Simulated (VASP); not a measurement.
# SiGe (P6_3mc) in VASP: notebook, part 2 of 4

VASP 6.6.1.

## (13) Equation of state, PBE, 21.93 Å³/atom

Contents of INCAR:

```
  ADDGRID = F
  ALGO = Normal
  EDIFF = 1E-6
  ENCUT = 460
  GGA = PE
  ISIF = 2
  ISMEAR = -5
  LASPH = T
  LCHARG = F
  LREAL = F
  LWAVE = F
  NELM = 100
  PREC = Accurate
  SIGMA = 0.15
```

Contents of KPOINTS:

```
k-points
0
Gamma
  14 14 8
```

Contents of POSCAR:

```
SiGe
1.0
    3.9431117465      0.0000000000      0.0000000000
   -1.9715558733      3.4148349424      0.0000000000
    0.0000000000      0.0000000000      6.5146562926
Ge Si
2 2
Direct
    0.3333333333      0.6666666667      0.0003920000
    0.6666666667      0.3333333333      0.5003920000
    0.3333333333      0.6666666667      0.3746070000
    0.6666666667      0.3333333333      0.8746070000
```

On the command line:

```bash
> cat potpaw_PBE.64/Ge_d/POTCAR potpaw_PBE.64/Si/POTCAR > POTCAR
> mpirun -np 1 vasp_std > vasp.out
```

Run time: 75 s. Hardware: 1 thread of AMD EPYC 9R45 (Zen 5), shared host; peak memory 0.28 GiB.

The run converged, but some of its settings lie outside the range that counts as converged, so its numbers aren't taken as properties of the crystal.

What came out:

```
Free energy            : -19.7330 eV
Pressure               : -0.2 GPa
Largest force          : 0.003 eV/Å
Band gap on the k mesh : 0.39 eV, direct
```

## (14) Equation of state, PBE, 20.65 Å³/atom

Changes to INCAR since step 13:

```diff
@@ -6,3 +6,3 @@
   ISIF = 2
-  ISMEAR = -5
+  ISMEAR = 0
   LASPH = T
```

KPOINTS is that of step 13.

Contents of POSCAR:

```
SiGe
1.0
    3.8650097000      0.0000000000      0.0000000000
   -1.9325048500      3.3471965860      0.0000000000
    0.0000000000      0.0000000000      6.3856191205
Ge Si
2 2
Direct
    0.3333333333      0.6666666667      0.0003920000
    0.6666666667      0.3333333333      0.5003920000
    0.3333333333      0.6666666667      0.3746070000
    0.6666666667      0.3333333333      0.8746070000
```

On the command line:

```bash
> cat potpaw_PBE.64/Ge_d/POTCAR potpaw_PBE.64/Si/POTCAR > POTCAR
> mpirun -np 1 vasp_std > vasp.out
```

It took 75 s on 1 thread of AMD EPYC 9R45 (Zen 5), shared host; peak memory 0.26 GiB.

These settings aren't checked as converged: the numbers below hold their error.

What came out:

```yaml
Free_energy: -19.6597 eV
Pressure: 4.8 GPa
Largest_force: 0.029 eV/Å
Band_gap_on_the_k_mesh: 0.40 eV, indirect (least direct gap 0.56 eV)
```

## (15) Equation of state, PBE, 21.93 Å³/atom

INCAR is that of step 14.

KPOINTS is that of step 14.

Contents of POSCAR:

```
SiGe
1.0
    3.9431117465      0.0000000000      0.0000000000
   -1.9715558733      3.4148349424      0.0000000000
    0.0000000000      0.0000000000      6.5146562926
Ge Si
2 2
Direct
    0.3333333333      0.6666666667      0.0003920000
    0.6666666667      0.3333333333      0.5003920000
    0.3333333333      0.6666666667      0.3746070000
    0.6666666667      0.3333333333      0.8746070000
```

Potentials or basis: VASP PAW PBE potentials, release 64 (Ge_d, Si).

On the command line:

```bash
> cat potpaw_PBE.64/Ge_d/POTCAR potpaw_PBE.64/Si/POTCAR > POTCAR
> mpirun -np 1 vasp_std > vasp.out
```

It took 77 s on 1 thread of AMD EPYC 9R45 (Zen 5), shared host; peak memory 0.27 GiB.

These settings aren't checked as converged: the numbers below hold their error.

Results:

```
Free energy            : -19.7330 eV
Pressure               : -0.2 GPa
Largest force          : 0.003 eV/Å
Band gap on the k mesh : 0.39 eV, direct
```

## (16) Equation of state, PBE, 20.65 Å³/atom

Changes to INCAR since step 15:

```diff
@@ -6,3 +6,3 @@
   ISIF = 2
-  ISMEAR = 0
+  ISMEAR = -1
   LASPH = T
```

KPOINTS is that of step 15.

Contents of POSCAR:

```
SiGe
1.0
    3.8650097000      0.0000000000      0.0000000000
   -1.9325048500      3.3471965860      0.0000000000
    0.0000000000      0.0000000000      6.3856191205
Ge Si
2 2
Direct
    0.3333333333      0.6666666667      0.0003920000
    0.6666666667      0.3333333333      0.5003920000
    0.3333333333      0.6666666667      0.3746070000
    0.6666666667      0.3333333333      0.8746070000
```

On the command line:

```bash
> cat potpaw_PBE.64/Ge_d/POTCAR potpaw_PBE.64/Si/POTCAR > POTCAR
> mpirun -np 1 vasp_std > vasp.out
```

It took 84 s on 1 thread of AMD EPYC 9R45 (Zen 5), shared host; peak memory 0.26 GiB.

These settings aren't checked as converged: the numbers below hold their error.

Results:

* Free energy: -19.6626 eV
* Pressure: 4.8 GPa
* Largest force: 0.037 eV/Å
* Band gap on the k mesh: 0.41 eV, indirect (least direct gap 0.56 eV)

## (17) Equation of state, PBE, 21.93 Å³/atom

INCAR is that of step 16.

KPOINTS is that of step 16.

Contents of POSCAR:

```
SiGe
1.0
    3.9431117465      0.0000000000      0.0000000000
   -1.9715558733      3.4148349424      0.0000000000
    0.0000000000      0.0000000000      6.5146562926
Ge Si
2 2
Direct
    0.3333333333      0.6666666667      0.0003920000
    0.6666666667      0.3333333333      0.5003920000
    0.3333333333      0.6666666667      0.3746070000
    0.6666666667      0.3333333333      0.8746070000
```

On the command line:

```bash
> cat potpaw_PBE.64/Ge_d/POTCAR potpaw_PBE.64/Si/POTCAR > POTCAR
> mpirun -np 1 vasp_std > vasp.out
```

It took 84 s on 1 thread of AMD EPYC 9R45 (Zen 5), shared host; peak memory 0.27 GiB.

The run converged, but some of its settings lie outside the range that counts as converged, so its numbers aren't taken as properties of the crystal.

Results:

| Quantity | Value |
| --- | --- |
| Free energy | -19.7359 eV |
| Pressure | -0.2 GPa |
| Largest force | 0.012 eV/Å |
| Band gap on the k mesh | 0.39 eV, direct |

## (18) Equation of state, PBE, 20.65 Å³/atom

Changes to INCAR since step 17:

```diff
@@ -3,6 +3,6 @@
   EDIFF = 1E-6
-  ENCUT = 460
+  ENCUT = 900
   GGA = PE
   ISIF = 2
-  ISMEAR = -1
+  ISMEAR = 1
   LASPH = T
```

Contents of KPOINTS:

```
k-points
0
Gamma
  10 10 6
```

Contents of POSCAR:

```
SiGe
1.0
    3.8650097000      0.0000000000      0.0000000000
   -1.9325048500      3.3471965860      0.0000000000
    0.0000000000      0.0000000000      6.3856191205
Ge Si
2 2
Direct
    0.3333333333      0.6666666667      0.0003920000
    0.6666666667      0.3333333333      0.5003920000
    0.3333333333      0.6666666667      0.3746070000
    0.6666666667      0.3333333333      0.8746070000
```

Potentials or basis: VASP PAW PBE potentials, release 64 (Ge_d, Si).

On the command line:

```bash
> cat potpaw_PBE.64/Ge_d/POTCAR potpaw_PBE.64/Si/POTCAR > POTCAR
> mpirun -np 1 vasp_std > vasp.out
```

Run time: 1.8 min. Hardware: 1 thread of AMD EPYC 9R45 (Zen 5), shared host; peak memory 0.4 GiB.

The run converged, but some of its settings lie outside the range that counts as converged, so its numbers aren't taken as properties of the crystal.

What came out:

```yaml
Free_energy: -19.6586 eV
Pressure: 5.0 GPa
Largest_force: 0.029 eV/Å
Band_gap_on_the_k_mesh: 0.40 eV, indirect (least direct gap 0.56 eV)
```

## (19) Equation of state, PBE, 21.93 Å³/atom

INCAR is that of step 18.

KPOINTS is that of step 18.

Contents of POSCAR:

```
SiGe
1.0
    3.9431117465      0.0000000000      0.0000000000
   -1.9715558733      3.4148349424      0.0000000000
    0.0000000000      0.0000000000      6.5146562926
Ge Si
2 2
Direct
    0.3333333333      0.6666666667      0.0003920000
    0.6666666667      0.3333333333      0.5003920000
    0.3333333333      0.6666666667      0.3746070000
    0.6666666667      0.3333333333      0.8746070000
```

On the command line:

```bash
> cat potpaw_PBE.64/Ge_d/POTCAR potpaw_PBE.64/Si/POTCAR > POTCAR
> mpirun -np 1 vasp_std > vasp.out
```

It took 1.8 min on 1 thread of AMD EPYC 9R45 (Zen 5), shared host; peak memory 0.41 GiB.

The run converged, but some of its settings lie outside the range that counts as converged, so its numbers aren't taken as properties of the crystal.

Results:

| Item | Value |
| --- | --- |
| Free energy | -19.7319 eV |
| Pressure | -0.1 GPa |
| Band gap on the k mesh | 0.39 eV, direct |

## (20) Equation of state, PBE, 20.65 Å³/atom

Changes to INCAR since step 19:

```diff
@@ -3,3 +3,3 @@
   EDIFF = 1E-6
-  ENCUT = 900
+  ENCUT = 520
   GGA = PE
```

Contents of KPOINTS:

```
k-points
0
Gamma
  14 14 8
```

Contents of POSCAR:

```
SiGe
1.0
    3.8650097000      0.0000000000      0.0000000000
   -1.9325048500      3.3471965860      0.0000000000
    0.0000000000      0.0000000000      6.3856191205
Ge Si
2 2
Direct
    0.3333333333      0.6666666667      0.0003920000
    0.6666666667      0.3333333333      0.5003920000
    0.3333333333      0.6666666667      0.3746070000
    0.6666666667      0.3333333333      0.8746070000
```

On the command line:

```bash
> cat potpaw_PBE.64/Ge_d/POTCAR potpaw_PBE.64/Si/POTCAR > POTCAR
> mpirun -np 1 vasp_std > vasp.out
```

It took 93 s on 1 thread of AMD EPYC 9R45 (Zen 5), shared host; peak memory 0.29 GiB.

These settings aren't checked as converged: the numbers below hold their error.

Results:

- Free energy: -19.6600 eV
- Pressure: 4.9 GPa
- Largest force: 0.029 eV/Å
- Band gap on the k mesh: 0.40 eV, indirect (least direct gap 0.56 eV)

## (21) Equation of state, PBE, 21.93 Å³/atom

INCAR is that of step 20.

KPOINTS is that of step 20.

Contents of POSCAR:

```
SiGe
1.0
    3.9431117465      0.0000000000      0.0000000000
   -1.9715558733      3.4148349424      0.0000000000
    0.0000000000      0.0000000000      6.5146562926
Ge Si
2 2
Direct
    0.3333333333      0.6666666667      0.0003920000
    0.6666666667      0.3333333333      0.5003920000
    0.3333333333      0.6666666667      0.3746070000
    0.6666666667      0.3333333333      0.8746070000
```

Potentials or basis: VASP PAW PBE potentials, release 64 (Ge_d, Si).

On the command line:

```bash
> cat potpaw_PBE.64/Ge_d/POTCAR potpaw_PBE.64/Si/POTCAR > POTCAR
> mpirun -np 1 vasp_std > vasp.out
```

Run time: 95 s. Hardware: 1 thread of AMD EPYC 9R45 (Zen 5), shared host; peak memory 0.31 GiB.

The run converged, but some of its settings lie outside the range that counts as converged, so its numbers aren't taken as properties of the crystal.

What came out:

```yaml
Free_energy: -19.7334 eV
Pressure: -0.1 GPa
Largest_force: 0.004 eV/Å
Band_gap_on_the_k_mesh: 0.39 eV, direct
```

## (22) Equation of state, PBE, 20.65 Å³/atom

Changes to INCAR since step 21:

```diff
@@ -12,3 +12,3 @@
   NELM = 100
-  PREC = Accurate
+  PREC = Low
   SIGMA = 0.15
```

KPOINTS is that of step 21.

Contents of POSCAR:

```
SiGe
1.0
    3.8650097000      0.0000000000      0.0000000000
   -1.9325048500      3.3471965860      0.0000000000
    0.0000000000      0.0000000000      6.3856191205
Ge Si
2 2
Direct
    0.3333333333      0.6666666667      0.0003920000
    0.6666666667      0.3333333333      0.5003920000
    0.3333333333      0.6666666667      0.3746070000
    0.6666666667      0.3333333333      0.8746070000
```

On the command line:

```bash
> cat potpaw_PBE.64/Ge_d/POTCAR potpaw_PBE.64/Si/POTCAR > POTCAR
> mpirun -np 1 vasp_std > vasp.out
```

Run time: 65 s. Hardware: 1 thread of AMD EPYC 9R45 (Zen 5), shared host; peak memory 0.23 GiB.

These settings aren't checked as converged: the numbers below hold their error.

What came out:

| Quantity | Value |
| --- | --- |
| Free energy | -19.6643 eV |
| Pressure | 4.9 GPa |
| Largest force | 0.024 eV/Å |
| Band gap on the k mesh | 0.40 eV, indirect (least direct gap 0.56 eV) |

## (23) Equation of state, PBE, 21.93 Å³/atom

INCAR is that of step 22.

KPOINTS is that of step 22.

Contents of POSCAR:

```
SiGe
1.0
    3.9431117465      0.0000000000      0.0000000000
   -1.9715558733      3.4148349424      0.0000000000
    0.0000000000      0.0000000000      6.5146562926
Ge Si
2 2
Direct
    0.3333333333      0.6666666667      0.0003920000
    0.6666666667      0.3333333333      0.5003920000
    0.3333333333      0.6666666667      0.3746070000
    0.6666666667      0.3333333333      0.8746070000
```

On the command line:

```bash
> cat potpaw_PBE.64/Ge_d/POTCAR potpaw_PBE.64/Si/POTCAR > POTCAR
> mpirun -np 1 vasp_std > vasp.out
```

Wall time 66 s (1 thread of AMD EPYC 9R45 (Zen 5), shared host); peak memory 0.24 GiB.

These settings aren't checked as converged: the numbers below hold their error.

What came out:

```yaml
Free_energy: -19.7370 eV
Pressure: -0.1 GPa
Largest_force: 0.007 eV/Å
Band_gap_on_the_k_mesh: 0.39 eV, direct
```

## (24) Equation of state, PBE, 20.65 Å³/atom

Changes to INCAR since step 23:

```diff
@@ -12,3 +12,3 @@
   NELM = 100
-  PREC = Low
+  PREC = Normal
   SIGMA = 0.15
```

KPOINTS is that of step 23.

Contents of POSCAR:

```
SiGe
1.0
    3.8650097000      0.0000000000      0.0000000000
   -1.9325048500      3.3471965860      0.0000000000
    0.0000000000      0.0000000000      6.3856191205
Ge Si
2 2
Direct
    0.3333333333      0.6666666667      0.0003920000
    0.6666666667      0.3333333333      0.5003920000
    0.3333333333      0.6666666667      0.3746070000
    0.6666666667      0.3333333333      0.8746070000
```

Potentials or basis: VASP PAW PBE potentials, release 64 (Ge_d, Si).

On the command line:

```bash
> cat potpaw_PBE.64/Ge_d/POTCAR potpaw_PBE.64/Si/POTCAR > POTCAR
> mpirun -np 1 vasp_std > vasp.out
```

Wall time 63 s (1 thread of AMD EPYC 9R45 (Zen 5), shared host); peak memory 0.27 GiB.

These settings aren't checked as converged: the numbers below hold their error.

Results:

| Property | Result |
| --- | --- |
| Free energy | -19.6604 eV |
| Pressure | 4.9 GPa |
| Largest force | 0.028 eV/Å |
| Band gap on the k mesh | 0.40 eV, indirect (least direct gap 0.56 eV) |

## (25) Equation of state, PBE, 21.93 Å³/atom

INCAR is that of step 24.

KPOINTS is that of step 24.

Contents of POSCAR:

```
SiGe
1.0
    3.9431117465      0.0000000000      0.0000000000
   -1.9715558733      3.4148349424      0.0000000000
    0.0000000000      0.0000000000      6.5146562926
Ge Si
2 2
Direct
    0.3333333333      0.6666666667      0.0003920000
    0.6666666667      0.3333333333      0.5003920000
    0.3333333333      0.6666666667      0.3746070000
    0.6666666667      0.3333333333      0.8746070000
```

On the command line:

```bash
> cat potpaw_PBE.64/Ge_d/POTCAR potpaw_PBE.64/Si/POTCAR > POTCAR
> mpirun -np 1 vasp_std > vasp.out
```

Run time: 59 s. Hardware: 1 thread of AMD EPYC 9R45 (Zen 5), shared host; peak memory 0.28 GiB.

These settings aren't checked as converged: the numbers below hold their error.

What came out:

```
Free energy            : -19.7333 eV
Pressure               : -0.1 GPa
Largest force          : 0.004 eV/Å
Band gap on the k mesh : 0.39 eV, direct
```

## (26) Equation of state, PBE, 20.65 Å³/atom

Changes to INCAR since step 25:

```diff
@@ -9,6 +9,6 @@
   LCHARG = F
-  LREAL = F
+  LREAL = Auto
   LWAVE = F
   NELM = 100
-  PREC = Normal
+  PREC = Accurate
   SIGMA = 0.15
```

KPOINTS is that of step 25.

Contents of POSCAR:

```
SiGe
1.0
    3.8650097000      0.0000000000      0.0000000000
   -1.9325048500      3.3471965860      0.0000000000
    0.0000000000      0.0000000000      6.3856191205
Ge Si
2 2
Direct
    0.3333333333      0.6666666667      0.0003920000
    0.6666666667      0.3333333333      0.5003920000
    0.3333333333      0.6666666667      0.3746070000
    0.6666666667      0.3333333333      0.8746070000
```

On the command line:

```bash
> cat potpaw_PBE.64/Ge_d/POTCAR potpaw_PBE.64/Si/POTCAR > POTCAR
> mpirun -np 1 vasp_std > vasp.out
```

Wall time 2.5 min (1 thread of AMD EPYC 9R45 (Zen 5), shared host); peak memory 0.25 GiB.

These settings aren't checked as converged: the numbers below hold their error.

What came out:

```
Free energy            : -19.6617 eV
Pressure               : 5.0 GPa
Largest force          : 0.028 eV/Å
Band gap on the k mesh : 0.40 eV, indirect (least direct gap 0.56 eV)
```

## (27) Equation of state, PBE, 21.93 Å³/atom

INCAR is that of step 26.

KPOINTS is that of step 26.

Contents of POSCAR:

```
SiGe
1.0
    3.9431117465      0.0000000000      0.0000000000
   -1.9715558733      3.4148349424      0.0000000000
    0.0000000000      0.0000000000      6.5146562926
Ge Si
2 2
Direct
    0.3333333333      0.6666666667      0.0003920000
    0.6666666667      0.3333333333      0.5003920000
    0.3333333333      0.6666666667      0.3746070000
    0.6666666667      0.3333333333      0.8746070000
```

Potentials or basis: VASP PAW PBE potentials, release 64 (Ge_d, Si).

On the command line:

```bash
> cat potpaw_PBE.64/Ge_d/POTCAR potpaw_PBE.64/Si/POTCAR > POTCAR
> mpirun -np 1 vasp_std > vasp.out
```

Run time: 2.4 min. Hardware: 1 thread of AMD EPYC 9R45 (Zen 5), shared host; peak memory 0.26 GiB.

The run converged, but some of its settings lie outside the range that counts as converged, so its numbers aren't taken as properties of the crystal.

What came out:

```
Free energy            : -19.7350 eV
Pressure               : -0.1 GPa
Largest force          : 0.004 eV/Å
Band gap on the k mesh : 0.39 eV, direct
```

## (28) Equation of state, PBE, 20.65 Å³/atom

Contents of INCAR:

```
  ADDGRID = F
  ALGO = Normal
  EDIFF = 1E-4
  ENCUT = 520
  GGA = PE
  ISIF = 2
  ISMEAR = 1
  LASPH = T
  LCHARG = F
  LREAL = F
  LWAVE = F
  NELM = 100
  PREC = Accurate
  SIGMA = 0.15
```

KPOINTS is that of step 27.

Contents of POSCAR:

```
SiGe
1.0
    3.8650097000      0.0000000000      0.0000000000
   -1.9325048500      3.3471965860      0.0000000000
    0.0000000000      0.0000000000      6.3856191205
Ge Si
2 2
Direct
    0.3333333333      0.6666666667      0.0003920000
    0.6666666667      0.3333333333      0.5003920000
    0.3333333333      0.6666666667      0.3746070000
    0.6666666667      0.3333333333      0.8746070000
```

On the command line:

```bash
> cat potpaw_PBE.64/Ge_d/POTCAR potpaw_PBE.64/Si/POTCAR > POTCAR
> mpirun -np 1 vasp_std > vasp.out
```

Run time: 77 s. Hardware: 1 thread of AMD EPYC 9R45 (Zen 5), shared host; peak memory 0.29 GiB.

These settings aren't checked as converged: the numbers below hold their error.

Results:

```yaml
Free_energy: -19.6600 eV
Pressure: 4.9 GPa
Largest_force: 0.030 eV/Å
Band_gap_on_the_k_mesh: 0.40 eV, indirect (least direct gap 0.56 eV)
```

## (29) Equation of state, PBE, 21.93 Å³/atom

INCAR is that of step 28.

KPOINTS is that of step 28.

Contents of POSCAR:

```
SiGe
1.0
    3.9431117465      0.0000000000      0.0000000000
   -1.9715558733      3.4148349424      0.0000000000
    0.0000000000      0.0000000000      6.5146562926
Ge Si
2 2
Direct
    0.3333333333      0.6666666667      0.0003920000
    0.6666666667      0.3333333333      0.5003920000
    0.3333333333      0.6666666667      0.3746070000
    0.6666666667      0.3333333333      0.8746070000
```

On the command line:

```bash
> cat potpaw_PBE.64/Ge_d/POTCAR potpaw_PBE.64/Si/POTCAR > POTCAR
> mpirun -np 1 vasp_std > vasp.out
```

Wall time 77 s (1 thread of AMD EPYC 9R45 (Zen 5), shared host); peak memory 0.31 GiB.

These settings aren't checked as converged: the numbers below hold their error.

What came out:

- Free energy: -19.7334 eV
- Pressure: -0.2 GPa
- Largest force: 0.004 eV/Å
- Band gap on the k mesh: 0.39 eV, direct

## (30) Equation of state, PBE, 20.65 Å³/atom

Changes to INCAR since step 29:

```diff
@@ -2,3 +2,3 @@
   ALGO = Normal
-  EDIFF = 1E-4
+  EDIFF = 1E-6
   ENCUT = 520
@@ -13,2 +13,2 @@
   PREC = Accurate
-  SIGMA = 0.15
+  SIGMA = 0.1
```

KPOINTS is that of step 29.

Contents of POSCAR:

```
SiGe
1.0
    3.8650097000      0.0000000000      0.0000000000
   -1.9325048500      3.3471965860      0.0000000000
    0.0000000000      0.0000000000      6.3856191205
Ge Si
2 2
Direct
    0.3333333333      0.6666666667      0.0003920000
    0.6666666667      0.3333333333      0.5003920000
    0.3333333333      0.6666666667      0.3746070000
    0.6666666667      0.3333333333      0.8746070000
```

Potentials or basis: VASP PAW PBE potentials, release 64 (Ge_d, Si).

On the command line:

```bash
> cat potpaw_PBE.64/Ge_d/POTCAR potpaw_PBE.64/Si/POTCAR > POTCAR
> mpirun -np 1 vasp_std > vasp.out
```

Run time: 92 s. Hardware: 1 thread of AMD EPYC 9R45 (Zen 5), shared host; peak memory 0.29 GiB.

These settings aren't checked as converged: the numbers below hold their error.

Results:

| Quantity | Value |
| --- | --- |
| Free energy | -19.6601 eV |
| Pressure | 4.9 GPa |
| Largest force | 0.029 eV/Å |
| Band gap on the k mesh | 0.40 eV, indirect (least direct gap 0.56 eV) |

## (31) Equation of state, PBE, 21.93 Å³/atom

INCAR is that of step 30.

KPOINTS is that of step 30.

Contents of POSCAR:

```
SiGe
1.0
    3.9431117465      0.0000000000      0.0000000000
   -1.9715558733      3.4148349424      0.0000000000
    0.0000000000      0.0000000000      6.5146562926
Ge Si
2 2
Direct
    0.3333333333      0.6666666667      0.0003920000
    0.6666666667      0.3333333333      0.5003920000
    0.3333333333      0.6666666667      0.3746070000
    0.6666666667      0.3333333333      0.8746070000
```

On the command line:

```bash
> cat potpaw_PBE.64/Ge_d/POTCAR potpaw_PBE.64/Si/POTCAR > POTCAR
> mpirun -np 1 vasp_std > vasp.out
```

Run time: 93 s. Hardware: 1 thread of AMD EPYC 9R45 (Zen 5), shared host; peak memory 0.31 GiB.

These settings aren't checked as converged: the numbers below hold their error.

Results:

```
Free energy            : -19.7334 eV
Pressure               : -0.1 GPa
Largest force          : 0.003 eV/Å
Band gap on the k mesh : 0.39 eV, direct
```

(Part 2 of 4 ends here.)
